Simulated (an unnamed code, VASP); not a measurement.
# Cross-check of VSe2 between VASP and the unnamed code, part 3 of 3

Aim: how closely do two programs agree when they are given the same cell, functional and k mesh?

VASP 6.6.1 and the unnamed code.

So far. Step 2 (VASP: single point, PBEsol, DFT+U): The run ends at a pressure of 3.49 GPa, with forces up to 0.33 eV/Å. Step 3 (unnamed code: single point, PBEsol, DFT+U): The run ends at a pressure of 4.98 GPa, with forces up to 0.58 eV/Å.

The database entry behind the starting cell differs from later determinations by our own check (c about 0.5 % long), so it need not match the best structure at ambient conditions.

In doubt: warnings of the run leave room for a lower electronic state (step 6), so energies may not be the lowest and differences between runs may mislead.

## 8. Differences

What differs besides the data sets and the points named for the pairs above, as far as they apply: the two LDA forms differ slightly; the cutoff is 420 eV in the unnamed code and 450 eV in VASP; the unnamed code makes its cores anew for this functional, VASP keeps those of its LDA data sets. Total energies have different zeros and are not compared.

The two programs side by side:

| quantity | unnamed code | VASP | difference |
| --- | --- | --- | --- |
| volume (Å³) | 59.79 | 59.79 | +0.00 % |
| edge a after relaxation, in the typed setting (Å) | 3.355 | 3.355 | +0.00 % |
| edge c after relaxation, in the typed setting (Å) | 6.134 | 6.134 | +0.00 % |
| total moment (μB) | 1.37 | 1.05 | +0.33 |
| moment on V3 (μB) | 1.59 | 1.23 | +0.36 |
| moment on Se1 (μB) | -0.17 | -0.11 | -0.06 |
| moment on Se2 (μB) | -0.17 | -0.11 | -0.06 |

By their total or site moments the two runs ended in different magnetic states; the other differences may follow from that, so they don't measure the programs' precision.

## 9. Looking for the cause

The difference is large enough to ask for its cause, so further runs change the set-up of one program at a time, as the table lists.

| run | difference in moment on V3 (μB) |
| --- | --- |
| as above | 0.36 |
| a start from the moments at which VASP ended, with the unnamed code's search for lower states switched off | 0.36 |

The further unnamed-code run took 59 s on 2 threads of Arm Neoverse V2, shared host.

## 10. VASP: relaxation, LDA, DFT+U

This run makes the geometry at which the two programs are then compared.

The input, INCAR:

```
SYSTEM = VSe2
PREC = Accurate
ENCUT = 450
EDIFF = 1E-07
NELM = 100
ISMEAR = 1
SIGMA = 0.15
LREAL = .FALSE.
ALGO = Normal
GGA = CA
NBANDS = 20
ISPIN = 2
MAGMOM = 0 0 2
LDAU = .TRUE.
LDAUTYPE = 2
LDAUL = -1 2
LDAUU = 0 3.25
LDAUJ = 0 0
LDAUPRINT = 1
LASPH = .TRUE.
LMAXMIX = 4
LORBIT = 11
LWAVE = .FALSE.
LCHARG = .FALSE.
KPAR = 2
IBRION = 2
NSW = 50
ISIF = 2
EDIFFG = -0.002
```

The input, POSCAR:

```
VSe2
1.0
    3.3550000000      0.0000000000      0.0000000000
   -1.6775000000      2.9055152297      0.0000000000
    0.0000000000      0.0000000000      6.1340000000
Se V
2 1
Direct
    0.6666666667      0.3333333333      0.7500000000
    0.3333333333      0.6666666667      0.2500000000
    0.0000000000      0.0000000000      0.0000000000
```

The input, KPOINTS:

```
Automatic mesh
0
Gamma
12 12 6
0 0 0
```

Potentials, in the order of the species: Se and V_sv (LDA family, release 64).

Started as:

```
$ mpirun -np 2 vasp_std
```

Numbers of over 12 decimals in the logs are rounded to 6 here.

Log:

```text
[... set-up lines as in an earlier step ...]
 entering main loop
       N       E                     dE             d eps       ncg     rms          rms(c)
[... 20 cycles as in an earlier step ...]
   1 F= -.17178448E+02 E0= -.17179638E+02  d E =-.171784E+02  mag=     1.0345
[...]
N       E                     dE             d eps       ncg     rms          rms(c)
[... 8 cycles as in an earlier step ...]
   2 F= -.17179143E+02 E0= -.17180274E+02  d E =-.694271E-03  mag=     1.0418
 trial-energy change:   -0.000694  1 .order   -0.000696   -0.000977   -0.000415
 step:   1.7609(harm=  1.7366)  dis= 0.00855  next Energy=   -17.179300 (dE=-0.851E-03)
[...]
N       E                     dE             d eps       ncg     rms          rms(c)
[... 8 cycles as in an earlier step ...]
   3 F= -.17179297E+02 E0= -.17180387E+02  d E =-.848158E-03  mag=     1.0476
[...]
reached required accuracy - stopping structural energy minimisation
```

From OUTCAR (step 10):

```text
[... 8 parts as in an earlier step ...]

[... 1 further part left out ...]
[key lines of the parts left out:]
E-fermi :   5.6658
```

## 11. The unnamed code: single point, LDA, DFT+U

The same cell, functional (in two slightly different forms), mesh and smearing now go to the unnamed code, which takes its cutoff from its data sets.

The structure compared here is the end of the VASP relaxation.

The input, input.yaml:

```yaml
crystal:
  lattice:
    - [3.355, 0.0, 0.0]
    - [-1.6775, 2.90551523, 0.0]
    - [0.0, 0.0, 6.134]
  atoms:
    - { symbol: Se, position: [0.66666667, 0.33333333, 0.74860611] }
    - { symbol: Se, position: [0.33333333, 0.66666667, 0.25139389] }
    - { symbol: V, position: [0.0, 0.0, 0.0], spin: 2.0 }
hamiltonian:
  xc: lda
  pseudopotentials: { kind: paw }
  hubbard: { sites: [{ species: V, l: d, u_eff: 3.25 }] }
magnetization:
  spin_polarized: true
kpoints:
  mp_grid: { grid: [12, 12, 6] }
scf:
  occupations: { method: methfessel_paxton, width: 0.15 }
  n_extra_bands: 7
output:
  forces: true
  stress: true
  eigenvalues: true
  write_density: true
  write_potential: true
  elf: true
  volumetric_format: npy
```

Started as:

```
$ dft run input.yaml --threads 2 --pin off --max-ram 4608MiB --backend cpu --events-out ev --progress --plain --runs-dir out
```

Log:

```text
[...]
Crystal: 3 atoms, lattice volume = 59.794 Å³
Basis set: ecut = 420 eV, 1185 PW (Γ)
Bands: 30, of which v1, the nominal top of the filled ones, is band 23 counted from 1 (22 counted from 0)
Symmetry: 12 space group operations
[...]
k-points: 100 of 864
[...]
Starting moments: Σ|m| = 2 μB on 1 of 3 sites
[...]
k-point 1 ↑: bands = [... 19 lower, 8.8296, 8.8296, 9.4320, 10.9361, 11.3819, 11.3819, 13.7508, 13.7508, ... 3 higher]
  k-point 2 ↑: bands = [... 19 lower, 8.2508, 8.8270, 8.8270, 11.1407, 11.2990, 11.2990, 13.8735, 13.8735, ... 3 higher]
  k-point 99 ↓: bands = [... 19 lower, 6.8437, 8.3189, 8.3189, 12.7587, 13.2392, 13.2392, 14.2737, 14.2737, ... 3 higher]
Occupation matrices written to <dir>
[key lines of the parts left out:]
SCF converged after 36 iterations
Magnetization: 1.3633 μB (23.1817 up, 21.8183 down)
Free energy (F): -13625.733956 eV
Fermi energy:    10.221802 eV
P = ⅓ Tr σ = 1.5460 GPa (15.460 kbar)
```

The job ended after 2.9 min (2 threads of Arm Neoverse V2, shared host; peak memory 2.3 GiB; 5.6 min of CPU time).

The run ends at a pressure of 1.55 GPa, with forces up to 0.26 eV/Å.

## 12. Comparison

The two programs side by side:

| quantity | unnamed code | VASP | difference |
| --- | --- | --- | --- |
| pressure (GPa) | 1.55 | -0.13 | +1.67 |
| total moment (μB) | 1.36 | 1.05 | +0.32 |
| moment on V3 (μB) | 1.56 | 1.23 | +0.33 |
| moment on Se1 (μB) | -0.16 | -0.11 | -0.05 |
| moment on Se2 (μB) | -0.16 | -0.11 | -0.05 |

At this near-relaxed geometry the largest component of a force difference is 265 meV/Å. By their total or site moments the two runs ended in different magnetic states; the other differences may follow from that, so they don't measure the programs' precision.

## 13. Results

| Property | Result |
| --- | --- |
| difference in moment on V3 (single point, PBEsol, DFT+U) | 0.25 μB |
| difference in moment on V3 (relaxation of the atoms, LDA, DFT+U) | 0.36 μB |
| difference in moment on V3 (single point, LDA, DFT+U) | 0.33 μB |

What this shows: The difference in moment on V3 is 0.25 μB (single point, PBEsol, DFT+U). The runs ended with unlike moments, so this pair says little about numerical agreement. For single point, PBEsol, DFT+U: no further run halves the difference in moment on V3; only the unnamed code's side was varied. For relaxation of the atoms, LDA, DFT+U: no further run halves the difference in moment on V3; only the unnamed code's side was varied. No further run was made for the single point, LDA, DFT+U pair; the unlike valence counts (45 against 25 electrons) are a candidate cause, untested here. How closely two codes agree says nothing of how well the functional describes the real material.

[Lines on the potential files, build, host, timing and source positions are cut from VASP's logs without a mark.]

[Logs are printed without paths, hosts, clocks, repeated set-up lines and the standing remarks that a program may print on its own settings, such as how far it seeks lower states.]

[Hosts, paths, dates, database ids (printed as entryN), source tags and the programs' standing remarks are cut or masked in the printed files.]
